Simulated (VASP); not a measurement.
# SnBr2 (P-3m1): band edges, masses and strain, part 9 of 11

The runs below take SnBr2 at its given cell and follow the band edges through several levels. The start is a computed cell from the Materials Project.

VASP 6.6.1, plane waves and PAW; the level of theory is named at each step.

So far, least gap on mesh and path (eV): step 3 (bands on a dense mesh) 1.75; step 10 (bands of the strained cell, strain hydrostatic -0.5 %) 1.76; step 12 (bands of the strained cell, strain hydrostatic 0.5 %) 1.74; step 14 (bands of the strained cell, strain along x -0.5 %) 1.76; step 16 (bands of the strained cell, strain along x 0.5 %) 1.74.

### Step 18. Bands of the strained cell

Level of this step: PBEsol; plane waves and PAW (Sn_d, Br) (VASP).

INCAR

```
SYSTEM = SnBr2
PREC = Accurate
ENCUT = 400
EDIFF = 1E-06
NELM = 100
ISMEAR = 0
SIGMA = 0.02
LREAL = .FALSE.
ALGO = Normal
GGA = PS
NBANDS = 27
LORBIT = 11
LWAVE = .FALSE.
LCHARG = .FALSE.
KPAR = 4
ISIF = 2
```

POSCAR

```
SnBr2
1.0
    4.3298098040      0.0000000000      0.0000000000
   -2.1649049020      3.7309766566      0.0000000000
    0.0000000000      0.0000000000      6.5599050000
Sn Br
1 2
Direct
    0.0000000000      0.0000000000      0.5000000000
    0.6661933474      0.3323866937      0.2494996612
    0.3338066526      0.6676133063      0.7505003388
```

KPOINTS

```
Automatic mesh
0
Gamma
8 8 4
0 0 0
```

KPOINTS_OPT

```
Line mode
16
Line-mode
Reciprocal
  0.00000000   0.00000000   0.00000000 GAMMA
  0.66834592  -0.33417296   0.00000000 X

  0.66834592  -0.33417296   0.00000000 X
  0.50000000   0.00000000   0.00000000 S

  0.50000000   0.00000000   0.00000000 S
  0.50000000   0.00000000   0.50000000 R

  0.50000000   0.00000000   0.50000000 R
  0.66834592  -0.33417296   0.50000000 A

  0.66834592  -0.33417296   0.50000000 A
  0.00000000   0.00000000   0.50000000 Z

  0.00000000   0.00000000   0.50000000 Z
  0.00000000   0.00000000   0.00000000 GAMMA

  0.00000000   0.00000000   0.00000000 GAMMA
  0.00000000   0.50000000   0.00000000 Y

  0.00000000   0.50000000   0.00000000 Y
  0.33165408   0.33417296   0.00000000 X1

  0.33165408   0.33417296   0.00000000 X1
  0.33165408   0.33417296   0.50000000 A1

  0.33165408   0.33417296   0.50000000 A1
  0.00000000   0.50000000   0.50000000 T

  0.00000000   0.50000000   0.50000000 T
  0.00000000   0.50000000   0.00000000 Y

  0.00000000   0.00000000   0.50000000 Z
  0.00000000   0.50000000   0.50000000 T
```

PAW data sets: Sn_d and Br (PBE family, release 64).

Run with:

```
$ mpirun -np 4 vasp_std
```

Log:

```text
[... set-up lines as in an earlier step ...]
 entering main loop
       N       E                     dE             d eps       ncg     rms          rms(c)
DAV:   1     0.220792449279E+03    0.22079E+03   -0.10865E+04  4375   0.924E+02
DAV:   2     0.195248238742E+02   -0.20127E+03   -0.18636E+03  4550   0.279E+02
DAV:   3    -0.943633515010E+01   -0.28961E+02   -0.28537E+02  5141   0.980E+01
DAV:   4    -0.103952214362E+02   -0.95889E+00   -0.95752E+00  5082   0.204E+01
[...]
DAV:  10    -0.101467471177E+02   -0.11571E-03   -0.26077E-04  4762   0.788E-02    0.396E-02
DAV:  11    -0.101467866734E+02   -0.39556E-04   -0.80425E-05  4940   0.487E-02    0.105E-02
DAV:  12    -0.101467863916E+02    0.28187E-06   -0.84440E-06  5239   0.161E-02
   1 F= -.10146786E+02 E0= -.10146786E+02  d E =-.477423E-18
 Start KPOINTS_OPT (optional k-point list driver)
k-point batch [1-78\192]
       N       E                     dE             ncg
DAV:   1    -0.275490904329E+04   -0.52225E+05     4384
DAV:   2    -0.183916618507E+05   -0.15637E+05     4496
DAV:   3    -0.206645009030E+05   -0.22728E+04     5159
DAV:   4    -0.207409982480E+05   -0.76497E+02     5097
DAV:   5    -0.207425819252E+05   -0.15837E+01     5983
DAV:   6    -0.207426251227E+05   -0.43198E-01     5270
DAV:   7    -0.207426280941E+05   -0.29713E-02     6674
DAV:   8    -0.207426281066E+05   -0.12539E-04     4449
DAV:   9    -0.207426281071E+05   -0.50875E-06     4081
[...]
k-point batch [157-192\192]
       N       E                     dE             ncg
DAV:   1     0.307872739268E+05   -0.22888E+05     2044
DAV:   2     0.236329518498E+05   -0.71543E+04     2132
DAV:   3     0.225873663344E+05   -0.10456E+04     2325
DAV:   4     0.225523787325E+05   -0.34988E+02     2391
DAV:   5     0.225516574882E+05   -0.72124E+00     2675
DAV:   6     0.225516372184E+05   -0.20270E-01     2478
DAV:   7     0.225516357465E+05   -0.14718E-02     3057
DAV:   8     0.225516357416E+05   -0.49398E-05     2126
DAV:   9     0.225516357415E+05   -0.12567E-06     1803
```

The job ended after 34 s (4 MPI ranks of Intel Xeon 6975P-C (Granite Rapids), shared host; peak memory 1.3 GiB).

From OUTCAR (step 18):

```text
  Total       -0.2509294     -0.1827464     -0.0852541      0.0000000      0.0097700      0.0000000
  in kB       -3.7937895     -2.7629334     -1.2889524      0.0000000      0.1477119      0.0000000
  external PRESSURE =      -2.6152251 kB  Pullay stress =       0.0000000 kB

 POSITION                                       TOTAL-FORCE (eV/Angst)
 -----------------------------------------------------------------------------------
      0.00000      0.00000      3.27995        -0.000000      0.000000      0.000000
      2.16490      1.24013      1.63669         0.000000     -0.002101      0.001355
     -0.00000      2.49085      4.92321         0.000000      0.002101     -0.001355
 -----------------------------------------------------------------------------------
    total drift:                                0.000000      0.000000      0.000000

  FREE ENERGIE OF THE ION-ELECTRON SYSTEM (eV)
  ---------------------------------------------------
  free  energy   TOTEN  =       -10.1467863916 eV

  energy  without entropy=      -10.1467863916  energy(sigma->0) =      -10.14678639

[... 2 parts as in an earlier step ...]

[... 1 further part left out ...]
[key lines of the parts left out:]
E-fermi :   1.3511
```

The electronic bands at the labelled points (eV, zero at the valence-band top; v1 is the highest filled band, c1 the lowest empty one):

```
          point     v4     v3     v2     v1    c1    c2    c3    c4
              Γ  -1.83  -1.82  -1.42  -1.17  1.99  3.48  3.49  6.65
0.47 of the way  -2.09  -2.03  -1.50  -0.21  3.08  3.20  3.99  6.57
              X  -2.96  -2.13  -2.12  -0.35  4.11  4.13  4.43  6.70
0.53 of the way  -2.82  -1.99  -1.95  -0.38  3.28  4.08  4.59  5.91
              S  -2.83  -1.91  -1.67  -0.49  2.71  4.02  4.66  5.55
0.47 of the way  -2.69  -1.77  -1.75  -0.62  2.83  4.13  4.42  5.82
              R  -2.41  -1.87  -1.82  -0.65  2.94  4.16  4.28  6.16
0.47 of the way  -2.76  -1.74  -1.64  -0.32  3.24  3.90  4.21  6.64
              A  -3.20  -1.60  -1.59   0.00  3.52  3.54  4.30  7.71
0.47 of the way  -2.41  -1.81  -1.80  -0.24  3.12  3.68  4.12  6.62
              Z  -1.94  -1.73  -1.72  -0.28  1.76  3.36  3.38  7.45
0.47 of the way  -1.92  -1.76  -1.75  -0.56  1.87  3.41  3.43  7.00
              Γ  -1.83  -1.82  -1.42  -1.17  1.99  3.48  3.49  6.65
0.53 of the way  -2.55  -1.64  -1.56  -0.28  2.59  3.70  3.86  6.27
              Y  -2.83  -1.92  -1.68  -0.51  2.69  4.00  4.67  5.56
0.53 of the way  -2.81  -2.05  -1.97  -0.39  3.38  4.09  4.58  6.00
             X1  -2.96  -2.13  -2.12  -0.35  4.11  4.13  4.43  6.70
0.53 of the way  -3.10  -1.82  -1.81  -0.15  3.78  3.80  4.36  7.07
             A1  -3.20  -1.60  -1.59   0.00  3.52  3.54  4.30  7.71
0.47 of the way  -2.83  -1.72  -1.62  -0.27  3.27  3.82  4.21  6.77
              T  -2.39  -1.89  -1.82  -0.67  2.91  4.15  4.26  6.17
0.47 of the way  -2.64  -1.79  -1.76  -0.66  2.83  4.14  4.37  5.89
              Y  -2.83  -1.92  -1.68  -0.51  2.69  4.00  4.67  5.56
      jump to Z  -1.94  -1.73  -1.72  -0.28  1.76  3.36  3.38  7.45
0.47 of the way  -2.18  -2.04  -1.77  -0.35  2.70  3.81  3.84  6.57
              T  -2.39  -1.89  -1.82  -0.67  2.91  4.15  4.26  6.17
```

Of the projections kept (Sn, Br), the largest for each band there; the rest of the weight can lie on other orbitals:

```csv
point,v4,v3,v2,v1,c1,c2,c3,c4
Γ,Br 0.97,Br 0.97,Br 0.95,Br 0.68,Sn 0.77,Sn 0.80,Sn 0.81,Br 0.55
X,Br 0.81,Br 0.97,Br 0.97,Br 0.68,Sn 0.52,Sn 0.52,Sn 0.61,Br 0.77
S,Br 0.84,Br 0.96,Br 0.97,Br 0.67,Sn 0.66,Sn 0.68,Sn 0.53,Br 0.62
R,Br 0.85,Br 0.97,Br 0.95,Br 0.67,Sn 0.54,Sn 0.64,Sn 0.66,Br 0.58
A,Br 0.82,Br 0.98,Br 0.98,Br 0.70,Sn 0.60,Sn 0.60,Sn 0.63,Br 0.84
Z,Br 0.91,Br 0.97,Br 0.97,Br 0.72,Sn 0.81,Sn 0.82,Sn 0.82,Br 0.61
```

For the least gap on mesh and path, step 8 gave 1.75 eV; this run, with strain along y -0.5 %, gives 1.76 eV.

### Step 19. Strained cell, atoms relaxed

INCAR: that of step 18 with these lines changed.

```diff
@@ -10,3 +10,3 @@
 GGA = PS
-NBANDS = 27
+NBANDS = 20
 LORBIT = 11
@@ -15,2 +15,5 @@
 KPAR = 4
+IBRION = 2
+NSW = 30
 ISIF = 2
+EDIFFG = -0.003
```

POSCAR

```
SnBr2
1.0
    4.3298098040      0.0000000000      0.0000000000
   -2.1649049020      3.7684739094      0.0000000000
    0.0000000000      0.0000000000      6.5599050000
Sn Br
1 2
Direct
    0.0000000000      0.0000000000      0.5000000000
    0.6666666670      0.3333333330      0.2505099440
    0.3333333330      0.6666666670      0.7494900560
```

KPOINTS is that of step 18.

Run with:

```
$ mpirun -np 4 vasp_std
```

Log:

```text
[... set-up lines as in an earlier step ...]
 entering main loop
       N       E                     dE             d eps       ncg     rms          rms(c)
DAV:   1     0.214360830774E+03    0.21436E+03   -0.11524E+04  3148   0.124E+03
DAV:   2     0.146452487999E+02   -0.19972E+03   -0.19229E+03  3652   0.318E+02
DAV:   3    -0.959897991803E+01   -0.24244E+02   -0.23815E+02  3664   0.113E+02
DAV:   4    -0.104018947785E+02   -0.80291E+00   -0.80132E+00  3640   0.244E+01
[...]
DAV:  11    -0.101442578732E+02   -0.40495E-04   -0.77191E-05  3512   0.584E-02    0.602E-03
DAV:  12    -0.101442591806E+02   -0.13074E-05   -0.93507E-06  3688   0.196E-02    0.348E-03
DAV:  13    -0.101442595545E+02   -0.37389E-06   -0.68269E-07  2760   0.487E-03
   1 F= -.10144260E+02 E0= -.10144260E+02  d E =-.101443E+02
[... from here on, the cycles between the ionic steps are left out ...]
   2 F= -.10144324E+02 E0= -.10144324E+02  d E =-.639665E-04
   3 F= -.10144443E+02 E0= -.10144443E+02  d E =-.183219E-03
   4 F= -.10144359E+02 E0= -.10144359E+02  d E =-.990721E-04
   5 F= -.10144463E+02 E0= -.10144463E+02  d E =-.203430E-03
   6 F= -.10144463E+02 E0= -.10144463E+02  d E =-.203307E-03
   7 F= -.10144465E+02 E0= -.10144465E+02  d E =-.183934E-05
 trial-energy change:   -0.000002  1 .order   -0.000002   -0.000002   -0.000002
 step:   6.8454(harm=  6.8454)  dis= 0.00108  next Energy=   -10.144467 (dE=-0.383E-05)
 reached required accuracy - stopping structural energy minimisation
```

Wall time 33 s (4 MPI ranks); peak memory 1.1 GiB.

Parts of OUTCAR (step 19):

```text
  Total       -0.2883052     -0.3587105     -0.0974860      0.0000000     -0.0106412      0.0000000
  in kB       -4.3154999     -5.3693640     -1.4592206      0.0000000     -0.1592826      0.0000000
  external PRESSURE =      -3.7146948 kB  Pullay stress =       0.0000000 kB

 POSITION                                       TOTAL-FORCE (eV/Angst)
 -----------------------------------------------------------------------------------
      0.00000      0.00000      3.27995         0.000000      0.000000      0.000000
      2.16490      1.25954      1.65000         0.000000      0.002294     -0.000819
     -0.00000      2.50893      4.90991        -0.000000     -0.002294      0.000819
 -----------------------------------------------------------------------------------
    total drift:                               -0.000000      0.000000      0.000000

  FREE ENERGIE OF THE ION-ELECTRON SYSTEM (eV)
  ---------------------------------------------------
  free  energy   TOTEN  =       -10.1444647005 eV

  energy  without entropy=      -10.1444647005  energy(sigma->0) =      -10.14446470

[... 2 parts as in an earlier step ...]

[... 2 further parts left out ...]
[key lines of the parts left out:]
E-fermi :   1.3201
```

### Step 20. Bands of the strained cell

INCAR: that of step 19 with these lines changed.

```diff
@@ -10,3 +10,3 @@
 GGA = PS
-NBANDS = 20
+NBANDS = 27
 LORBIT = 11
@@ -15,5 +15,2 @@
 KPAR = 4
-IBRION = 2
-NSW = 30
 ISIF = 2
-EDIFFG = -0.003
```

POSCAR

```
SnBr2
1.0
    4.3298098040      0.0000000000      0.0000000000
   -2.1649049020      3.7684739094      0.0000000000
    0.0000000000      0.0000000000      6.5599050000
Sn Br
1 2
Direct
    0.0000000000      0.0000000000      0.5000000000
    0.6671156832      0.3342313654      0.2515274471
    0.3328843168      0.6657686346      0.7484725529
```

KPOINTS is that of step 19.

KPOINTS_OPT

```
Line mode
16
Line-mode
Reciprocal
  0.00000000   0.00000000   0.00000000 GAMMA
 -0.66501242   0.33250621   0.00000000 X

 -0.66501242   0.33250621   0.00000000 X
 -0.50000000   0.00000000   0.00000000 S

 -0.50000000   0.00000000   0.00000000 S
 -0.50000000   0.00000000   0.50000000 R

 -0.50000000   0.00000000   0.50000000 R
 -0.66501242   0.33250621   0.50000000 A

 -0.66501242   0.33250621   0.50000000 A
  0.00000000   0.00000000   0.50000000 Z

  0.00000000   0.00000000   0.50000000 Z
  0.00000000   0.00000000   0.00000000 GAMMA

  0.00000000   0.00000000   0.00000000 GAMMA
  0.00000000  -0.50000000   0.00000000 Y

  0.00000000  -0.50000000   0.00000000 Y
 -0.33498758  -0.33250621   0.00000000 X1

 -0.33498758  -0.33250621   0.00000000 X1
 -0.33498758  -0.33250621   0.50000000 A1

 -0.33498758  -0.33250621   0.50000000 A1
  0.00000000  -0.50000000   0.50000000 T

  0.00000000  -0.50000000   0.50000000 T
  0.00000000  -0.50000000   0.00000000 Y

  0.00000000   0.00000000   0.50000000 Z
  0.00000000  -0.50000000   0.50000000 T
```

Run with:

```
$ mpirun -np 4 vasp_std
```

Log:

```text
[... set-up lines as in an earlier step ...]
 entering main loop
       N       E                     dE             d eps       ncg     rms          rms(c)
DAV:   1     0.222107134984E+03    0.22211E+03   -0.10875E+04  4385   0.917E+02
DAV:   2     0.197828751650E+02   -0.20232E+03   -0.18695E+03  4531   0.280E+02
DAV:   3    -0.942313029506E+01   -0.29206E+02   -0.28785E+02  5155   0.980E+01
DAV:   4    -0.103977645328E+02   -0.97463E+00   -0.97328E+00  5031   0.206E+01
[...]
DAV:  10    -0.101444213051E+02   -0.12191E-03   -0.27031E-04  4768   0.793E-02    0.402E-02
DAV:  11    -0.101444642189E+02   -0.42914E-04   -0.86525E-05  4971   0.504E-02    0.106E-02
DAV:  12    -0.101444638582E+02    0.36069E-06   -0.89636E-06  5247   0.167E-02
   1 F= -.10144464E+02 E0= -.10144464E+02  d E =-.487562E-16
 Start KPOINTS_OPT (optional k-point list driver)
k-point batch [1-78\192]
       N       E                     dE             ncg
DAV:   1    -0.299804459128E+04   -0.51744E+05     4380
DAV:   2    -0.185920798175E+05   -0.15594E+05     4554
DAV:   3    -0.208208877026E+05   -0.22288E+04     5185
DAV:   4    -0.208953177482E+05   -0.74430E+02     5171
DAV:   5    -0.208968937899E+05   -0.15760E+01     5958
DAV:   6    -0.208969345370E+05   -0.40747E-01     5340
DAV:   7    -0.208969371941E+05   -0.26571E-02     6662
DAV:   8    -0.208969372062E+05   -0.12032E-04     4511
DAV:   9    -0.208969372066E+05   -0.43774E-06     3972
[...]
k-point batch [157-192\192]
       N       E                     dE             ncg
DAV:   1     0.306075636504E+05   -0.22953E+05     2008
DAV:   2     0.234381422001E+05   -0.71694E+04     2062
DAV:   3     0.224096808578E+05   -0.10285E+04     2350
DAV:   4     0.223743692273E+05   -0.35312E+02     2340
DAV:   5     0.223736393573E+05   -0.72987E+00     2749
DAV:   6     0.223736178682E+05   -0.21489E-01     2456
DAV:   7     0.223736163008E+05   -0.15673E-02     3053
DAV:   8     0.223736162933E+05   -0.75477E-05     2077
DAV:   9     0.223736162931E+05   -0.20527E-06     1821
```

Wall time 34 s (4 MPI ranks); peak memory 1.3 GiB; 2.2 min of CPU time.

Parts of OUTCAR (step 20):

```text
  Total       -0.2881472     -0.3570913     -0.0955322      0.0000000     -0.0098267      0.0000000
  in kB       -4.3131361     -5.3451262     -1.4299756      0.0000000     -0.1470918      0.0000000
  external PRESSURE =      -3.6960793 kB  Pullay stress =       0.0000000 kB

 POSITION                                       TOTAL-FORCE (eV/Angst)
 -----------------------------------------------------------------------------------
      0.00000      0.00000      3.27995        -0.000000      0.000000      0.000000
      2.16490      1.25954      1.65000         0.000000      0.002343     -0.000149
     -0.00000      2.50893      4.90991        -0.000000     -0.002343      0.000149
 -----------------------------------------------------------------------------------
    total drift:                                0.000000      0.000000      0.000000

  FREE ENERGIE OF THE ION-ELECTRON SYSTEM (eV)
  ---------------------------------------------------
  free  energy   TOTEN  =       -10.1444638582 eV

  energy  without entropy=      -10.1444638582  energy(sigma->0) =      -10.14446386

[... 2 parts as in an earlier step ...]

[... 1 further part left out ...]
[key lines of the parts left out:]
E-fermi :   1.2668
```

The run ends at a pressure of -0.37 GPa, with forces up to 0.0023 eV/Å.

### Step 21. Strained cell, atoms relaxed

INCAR: that of step 20 with these lines changed.

```diff
@@ -10,3 +10,3 @@
 GGA = PS
-NBANDS = 27
+NBANDS = 20
 LORBIT = 11
@@ -15,2 +15,5 @@
 KPAR = 4
+IBRION = 2
+NSW = 30
 ISIF = 2
+EDIFFG = -0.003
```

POSCAR

```
SnBr2
1.0
    4.3298098040      0.0000000000      0.0000000000
   -2.1649049020      3.7497252830      0.0000000000
    0.0000000000      0.0000000000      6.5271054750
Sn Br
1 2
Direct
    0.0000000000      0.0000000000      0.5000000000
    0.6666666670      0.3333333330      0.2505099440
    0.3333333330      0.6666666670      0.7494900560
```

KPOINTS is that of step 20.

Run with:

```
$ mpirun -np 4 vasp_std
```

Log:

```text
[... set-up lines as in an earlier step ...]
 entering main loop
       N       E                     dE             d eps       ncg     rms          rms(c)
DAV:   1     0.216724559738E+03    0.21672E+03   -0.11592E+04  1408   0.123E+03
DAV:   2     0.145895397614E+02   -0.20214E+03   -0.19465E+03  1648   0.323E+02
DAV:   3    -0.959106910203E+01   -0.24181E+02   -0.23787E+02  1680   0.114E+02
DAV:   4    -0.103934946187E+02   -0.80243E+00   -0.80125E+00  1632   0.239E+01
[...]
DAV:  11    -0.101458581241E+02   -0.38577E-04   -0.72286E-05  1608   0.571E-02    0.616E-03
DAV:  12    -0.101458596255E+02   -0.15014E-05   -0.86839E-06  1632   0.188E-02    0.349E-03
DAV:  13    -0.101458599889E+02   -0.36333E-06   -0.62933E-07  1228   0.466E-03
   1 F= -.10145860E+02 E0= -.10145860E+02  d E =-.101459E+02
[...]
2 F= -.10145936E+02 E0= -.10145936E+02  d E =-.758188E-04
[...]
3 F= -.10146069E+02 E0= -.10146069E+02  d E =-.209241E-03
[...]
4 F= -.10145925E+02 E0= -.10145925E+02  d E =-.645567E-04
[...]
5 F= -.10146084E+02 E0= -.10146084E+02  d E =-.224216E-03
[...]
reached required accuracy - stopping structural energy minimisation
```

The job ended after 15 s (4 MPI ranks; peak memory 0.84 GiB).

From OUTCAR (step 21):

```text
  Total       -0.2609616     -0.2609616     -0.0744316      0.0000000     -0.0000000      0.0000000
  in kB       -3.9454661     -3.9454661     -1.1253277      0.0000000     -0.0000000      0.0000000
  external PRESSURE =      -3.0054199 kB  Pullay stress =       0.0000000 kB

 POSITION                                       TOTAL-FORCE (eV/Angst)
 -----------------------------------------------------------------------------------
      0.00000      0.00000      3.26355        -0.000000      0.000000      0.000000
      2.16490      1.24991      1.62732        -0.000000     -0.000000      0.000702
     -0.00000      2.49982      4.89979         0.000000      0.000000     -0.000702
 -----------------------------------------------------------------------------------
    total drift:                                0.000000      0.000000      0.000000

  FREE ENERGIE OF THE ION-ELECTRON SYSTEM (eV)
  ---------------------------------------------------
  free  energy   TOTEN  =       -10.1460842047 eV

  energy  without entropy=      -10.1460842047  energy(sigma->0) =      -10.14608420

[... 2 parts as in an earlier step ...]

[... 2 further parts left out ...]
[key lines of the parts left out:]
E-fermi :   1.3466
```

(Continued in part 10 of 11.)

[Lines on the potential files, build, host, timing and source positions are cut from VASP's logs without a mark.]

[Logs are printed without paths, hosts, clocks, repeated set-up lines and the standing remarks that a program may print on its own settings, such as how far it seeks lower states.]

[Hosts, paths, dates, database ids (printed as entryN), source tags and the programs' standing remarks are cut or masked in the printed files.]

[In band tables of VASP the shares of atoms and orbitals are scaled to a sum of 1 inside the atoms' spheres.]

[Gaps and slopes under strain along one axis are those of the sampled path and mesh points; where strain splits equal valleys, another of them can be the edge.]
